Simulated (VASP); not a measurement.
# GeW3 (Fm-3m) in VASP: single point with PBEsol

Aim: the single point of GeW3 with PBEsol.

All numbers are computed with VASP 6.6.1; they aren't measurements. Logs are shortened: lines on timing, memory, paths and dates and some standing lists are left out, and cuts for length are marked.

**1. The cell of the first run**

Symmetry: Fm-3m, No. 225, cubic system. Conventional cell: a = 6.889 Å, b = 6.889 Å, c = 6.889 Å, α = 90.00°, β = 90.00°, γ = 90.00°. Ge (site symmetry m-3m) has 14 W at 2.98 to 3.44 Å within 3.9 Å. W (site symmetry -43m) has 4 Ge at 2.98 Å and 10 W at 2.98 to 3.44 Å within 3.9 Å. Within 3.9 Å of W (site symmetry m-3m) lie 8 W at 2.98 Å and 6 Ge at 3.44 Å.

**2. Single point, PBEsol (Au replaced by W, lengths x 1.089, strained)**

Input file INCAR:

```
SYSTEM = GeW3
PREC = Accurate ; ENCUT = 520
EDIFF = 1E-6 ; ISMEAR = 0
SIGMA = 0.1 ; LREAL = .False.
LASPH = .True. ; NELM = 100
ALGO = Normal ; ISIF = 2
LWAVE = .False. ; LCHARG = .False.
GGA = PS ; NBANDS = 36
```

Input file KPOINTS:

```
regular mesh
0
Gamma
  10 10 10
  0 0 0
```

Input file POSCAR:

```
GeW3
1.0
    0.0000000000      3.4444925669      3.4444925669
    3.4444925669      0.0000000000      3.4444925669
    3.4444925669      3.4444925669      0.0000000000
Ge W
1 3
Direct
    0.0000000000      0.0000000000      0.0000000000
    0.2500000000      0.2500000000      0.2500000000
    0.7500000000      0.7500000000      0.7500000000
    0.5000000000      0.5000000000      0.5000000000
```

Potentials or basis: VASP PAW PBE potentials, release 64 (Ge_d, W_sv).

Launch:

```
$ cat potpaw_PBE.64/Ge_d/POTCAR potpaw_PBE.64/W_sv/POTCAR > POTCAR
$ mpirun -np 1 vasp_std > vasp.out
```

OUTCAR:

```text
SYSTEM = GeW3
   PREC = Accurate
   ENCUT = 520
   EDIFF = 1E-6
   ISMEAR = 0
   LREAL = .False.
   LASPH = .True.
   NELM = 100
   ISIF = 2
   GGA = PS

 ion  position               nearest neighbor table
   1  0.000  0.000  0.000-   3 2.98   3 2.98   3 2.98   2 2.98   3 2.98   2 2.98   2 2.98   2 2.98

   2  0.250  0.250  0.250-   1 2.98   1 2.98   1 2.98   1 2.98   4 2.98   4 2.98   4 2.98   4 2.98
                             3 3.44   3 3.44   3 3.44   3 3.44   3 3.44   3 3.44
   3  0.750  0.750  0.750-   4 2.98   4 2.98   4 2.98   1 2.98   4 2.98   1 2.98   1 2.98   1 2.98
                             2 3.44   2 3.44   2 3.44   2 3.44   2 3.44   2 3.44
   4  0.500  0.500  0.500-   2 2.98   2 2.98   2 2.98   2 2.98   3 2.98   3 2.98   3 2.98   3 2.98

  LATTYP: Found a face centered cubic cell.
 ALAT       =     6.8889851338

  Lattice vectors:

 A1 = (   0.0000000000,   3.4444925669,   3.4444925669)
 A2 = (   3.4444925669,   0.0000000000,   3.4444925669)
 A3 = (   3.4444925669,   3.4444925669,   0.0000000000)

Analysis of symmetry for initial positions (statically):
=====================================================================
 Subroutine PRICEL returns:
 Original cell was already a primitive cell.

 Routine SETGRP: Setting up the symmetry group for a
 face centered cubic supercell.

 Subroutine GETGRP returns: Found 48 space group operations
 (whereof 48 operations were pure point group operations)
 out of a pool of 48 trial point group operations.

The static configuration has the point symmetry O_h .

Analysis of symmetry for dynamics (positions and initial velocities):
=====================================================================
 Subroutine PRICEL returns:
 Original cell was already a primitive cell.

 Routine SETGRP: Setting up the symmetry group for a
 face centered cubic supercell.

 Subroutine GETGRP returns: Found 48 space group operations
 (whereof 48 operations were pure point group operations)
 out of a pool of 48 trial point group operations.

The dynamic configuration has the point symmetry O_h .

 Subroutine INISYM returns: Found 48 space group operations
 (whereof 48 operations are pure point group operations),
 and found     1 'primitive' translations

----------------------------------------------------------------------------------------

                                     Primitive cell

  volume of cell :      81.7346

  direct lattice vectors                    reciprocal lattice vectors
     0.000000000  3.444492567  3.444492567    -0.145159262  0.145159262  0.145159262
     3.444492567  0.000000000  3.444492567     0.145159262 -0.145159262  0.145159262
     3.444492567  3.444492567  0.000000000     0.145159262  0.145159262 -0.145159262

  length of vectors
     4.871248104  4.871248104  4.871248104     0.251423217  0.251423217  0.251423217

  position of ions in fractional coordinates (direct lattice)
     0.000000000  0.000000000  0.000000000
     0.250000000  0.250000000  0.250000000
     0.750000000  0.750000000  0.750000000
     0.500000000  0.500000000  0.500000000

  ion indices of the primitive-cell ions
   primitive index   ion index
                 1           1
                 2           2
                 3           3
                 4           4

----------------------------------------------------------------------------------------

 KPOINTS: regular mesh

Automatic generation of k-mesh.
 Grid dimensions read from file:
 generate k-points for:   10   10   10

 Generating k-lattice:

  Cartesian coordinates                     Fractional coordinates (reciprocal lattice)
    -0.014515926  0.014515926  0.014515926     0.100000000  0.000000000  0.000000000
     0.014515926 -0.014515926  0.014515926     0.000000000  0.100000000  0.000000000
     0.014515926  0.014515926 -0.014515926     0.000000000  0.000000000  0.100000000

  Length of vectors
     0.025142322  0.025142322  0.025142322

  Shift w.r.t. Gamma in fractional coordinates (k-lattice)
     0.000000000  0.000000000  0.000000000

 Subroutine IBZKPT returns following result:
 ===========================================

 Found     47 irreducible k-points:

 Following reciprocal coordinates:
            Coordinates               Weight
  0.000000  0.000000  0.000000      1.000000
  0.100000  0.000000  0.000000      8.000000
  0.200000  0.000000  0.000000      8.000000
  0.300000  0.000000  0.000000      8.000000
  0.400000  0.000000  0.000000      8.000000
  0.500000  0.000000  0.000000      4.000000
[... 16 lines left out ...]
  0.300000  0.300000  0.000000      6.000000
  0.400000  0.300000  0.000000     24.000000
 [... further k-points ...]
   k-points           NKPTS =     47   k-points in BZ     NKDIM =     47   number of bands    NBANDS=     36
   number of dos      NEDOS =    301   number of ions     NIONS =      4
   total plane-waves  NPLWV =  46656
   dimension x,y,z NGX =    36 NGY =   36 NGZ =   36
   dimension x,y,z NGXF=    72 NGYF=   72 NGZF=   72
   ions per type =               1   3
   NGX,Y,Z   is equivalent  to a cutoff of  12.29, 12.29, 12.29 a.u.
   NGXF,Y,Z  is equivalent  to a cutoff of  24.57, 24.57, 24.57 a.u.
 SYSTEM =  GeW3
   PREC   = accura    normal or accurate (medium, high low for compatibility)
   ISTART =      0    job   : 0-new  1-cont  2-samecut
   ICHARG =      2    charge: 1-file 2-atom 10-const
   ISPIN  =      1    spin polarized calculation?
   LNONCOLLINEAR =      F non collinear calculations
   LSORBIT =      F    spin-orbit coupling
   LASPH  =      T    aspherical Exc in radial PAW
   ENCUT  =  520.0 eV  38.22 Ry    6.18 a.u.   9.06  9.06  9.06*2*pi/ulx,y,z
   NELM   =    100;   NELMIN=  2; NELMDL= -5     # of ELM steps
   EDIFF  = 0.1E-05   stopping-criterion for ELM
   LREAL  =      F    real-space projection
   EDIFFG = 0.1E-04   stopping-criterion for IOM
   NSW    =      0    number of steps for IOM
   IBRION =     -1    ionic relax: 0-MD 1-quasi-New 2-CG
   NFREE  =      0    steps in history (QN), initial steepest desc. (CG)
   ISIF   =      2    stress and relaxation
   ISYM   =      2    0-nonsym 1-usesym 2-fastsym
   POTIM  = 0.5000    time-step for ionic-motion
   TEBEG  =    0.0;   TEEND  =   0.0 temperature during run
   PSTRESS=    0.0 pullay stress
   NELECT =      56.0000    total number of electrons
   NUPDOWN=      -1.0000    fix difference up-down
   EMIN   =  10.00;   EMAX   =-10.00  energy-range for DOS
   EFERMI =   0.00;   METHOD = LEGACY
   ISMEAR =     0;   SIGMA  =   0.10  broadening in eV -4-tet -1-fermi 0-gaus
   EFERMI_NEDOS =   21; number of points for ismear=-14 and -15
   IALGO  =     38    algorithm
   IMIX   =      4    mixing-type and parameters
     AMIX     =   0.40;   BMIX     =  1.00
     AMIX_MAG =   1.60;   BMIX_MAG =  1.00
  volume/ion in A,a.u.               =      20.43       137.89
  Fermi-wavevector in a.u.,A,eV,Ry     =   1.443230  2.727309 28.339755  2.082913
  Thomas-Fermi vector in A             =   2.561661
   LORBIT       =      0    0 simple, 1 ext, 2 COOP (PROOUT), +10 PAW based schemes
   GGA     = PS    functional components
   LHFCALC =     F    Hartree Fock is set to
   AEXX    =    0.0000 exact exchange contribution
   IVDW    =     0    specifies the selected vdW correction
   LEPSILON=     F    determine dielectric tensor
   LRPA    =     F    only Hartree local field effects (RPA)
 non-spin polarized calculation
 Gauss-broadening in eV      SIGMA  =   0.10
  energy-cutoff  :      520.00
  volume of cell :       81.73
 maximum number of plane-waves:      2229
   NGX = 19   NGY = 19   NGZ = 19

 number of electron      55.9999996 magnetization

 Free energy of the ion-electron system (eV)
  ---------------------------------------------------
  ext. energy  EPLUGINS =         0.00000000
  ---------------------------------------------------
  free energy    TOTEN  =       -41.63018394 eV

  energy without entropy =      -41.60833857  energy(sigma->0) =      -41.61926125

 E-fermi :   7.3380     XC(G=0): -12.0497

 val. band max:        7.3291202413   @ k =   0.5000   0.2000   0.1000
 cond. band min:       7.3579248516   @ k =   0.4000   0.2000   0.1000
 fundamental gap:      0.0288046103
 Fermi energy:         7.3380131953

 k-point     1 :       0.0000    0.0000    0.0000
  band No.  band energies     occupation
      1     -67.1403      2.00000
      2     -66.8539      2.00000
      3     -66.8494      2.00000
      4     -31.2641      2.00000
      5     -31.2641      2.00000
      6     -31.2641      2.00000
[... 28 lines left out ...]
     35      10.7555      0.00000
     36      10.7555      0.00000

 k-point     2 :       0.1000    0.0000    0.0000
  band No.  band energies     occupation
      1     -67.1401      2.00000
      2     -66.8538      2.00000
      3     -66.8495      2.00000
      4     -31.2667      2.00000
      5     -31.2667      2.00000
      6     -31.2653      2.00000
[... 28 lines left out ...]
     35      10.9133      0.00000
     36      10.9405      0.00000

 k-point     3 :       0.2000    0.0000    0.0000
  band No.  band energies     occupation
      1     -67.1396      2.00000
      2     -66.8538      2.00000
      3     -66.8500      2.00000
      4     -31.2733      2.00000
      5     -31.2733      2.00000
      6     -31.2667      2.00000
[... 28 lines left out ...]
     35      10.9231      0.00000
     36      11.3345      0.00000
[... 742 lines left out ...]
 k-point    23 :       0.3000    0.3000    0.0000
  band No.  band energies     occupation
      1     -67.1387      2.00000
      2     -66.8539      2.00000
      3     -66.8509      2.00000
      4     -31.3020      2.00000
      5     -31.3020      2.00000
      6     -31.2351      2.00000
[... 28 lines left out ...]
     35      10.1812      0.00000
     36      10.9845      0.00000

 k-point    24 :       0.4000    0.3000    0.0000
  band No.  band energies     occupation
      1     -67.1383      2.00000
      2     -66.8539      2.00000
      3     -66.8513      2.00000
      4     -31.3081      2.00000
      5     -31.3065      2.00000
      6     -31.2310      2.00000
[... 28 lines left out ...]
     35      10.2331      0.00000
     36      10.5937      0.00000

 [... further k-points ...]

------------------------ aborting loop because EDIFF is reached ----------------------------------------

  FORCE on cell =-STRESS in cart. coord.  units (eV):
  Direction    XX          YY          ZZ          XY          YZ          ZX
  --------------------------------------------------------------------------------------
  -------------------------------------------------------------------------------------
  Total      -20.4293704    -20.4293704    -20.4293704     -0.0000000      0.0000000      0.0000000
  in kB     -400.4606190   -400.4606190   -400.4606190     -0.0000000      0.0000000      0.0000000
  external PRESSURE =    -400.4606190 kB  Pullay stress =       0.0000000 kB

 VOLUME and BASIS-vectors are now :
 -----------------------------------------------------------------------------
  energy-cutoff  :      520.00
  volume of cell :       81.73
      direct lattice vectors                 reciprocal lattice vectors
     0.000000000  3.444492567  3.444492567    -0.145159262  0.145159262  0.145159262
     3.444492567  0.000000000  3.444492567     0.145159262 -0.145159262  0.145159262
     3.444492567  3.444492567  0.000000000     0.145159262  0.145159262 -0.145159262

 POSITION                                       TOTAL-FORCE (eV/Angst)
 -----------------------------------------------------------------------------------
      0.00000      0.00000      0.00000         0.000000     -0.000000     -0.000000
      1.72225      1.72225      1.72225        -0.000000     -0.000000     -0.000000
      5.16674      5.16674      5.16674         0.000000      0.000000      0.000000
      3.44449      3.44449      3.44449         0.000000     -0.000000     -0.000000
 -----------------------------------------------------------------------------------
    total drift:                                0.000000      0.000000      0.000000

  FREE ENERGIE OF THE ION-ELECTRON SYSTEM (eV)
  ---------------------------------------------------
  free  energy   TOTEN  =       -41.6301839358 eV

  energy  without entropy=      -41.6083385731  energy(sigma->0) =      -41.61926125
```

It took 68 s on 1 thread of Intel Xeon Platinum 8559C (Emerald Rapids), shared host; peak memory 0.28 GiB.

What came out:

| Item | Value |
| --- | --- |
| Free energy | -41.6302 eV |
| Pressure | -40.0 GPa |
| Band gap on the k mesh | zero (bands 28 and 29 overlap by 1.87 eV) |

Levels at points of the mesh, in eV from the Fermi level:
```
           k point  band 25  band 26  band 27  band 28  band 29  band 30  band 31  band 32
(0.00, 0.00, 0.00)    -1.56    -1.56    -1.56     1.42     1.42     1.42     1.91     1.91
(0.50, 0.00, 0.00)    -1.30    -1.23    -1.23    -0.22    -0.22     1.43     1.43     1.79
(0.50, 0.50, 0.00)    -1.85    -1.58    -0.35    -0.05    -0.05     0.32     1.26     1.51
```

Caveat: the cell differs from its parent crystal (Au replaced by W, lengths x 1.089, strained); the pressure is far from zero, so the cell isn’t at rest at this level; the potentials were made for another functional, which shifts forces and pressure; spin-orbit coupling is left out, which moves the levels of the heavy elements.
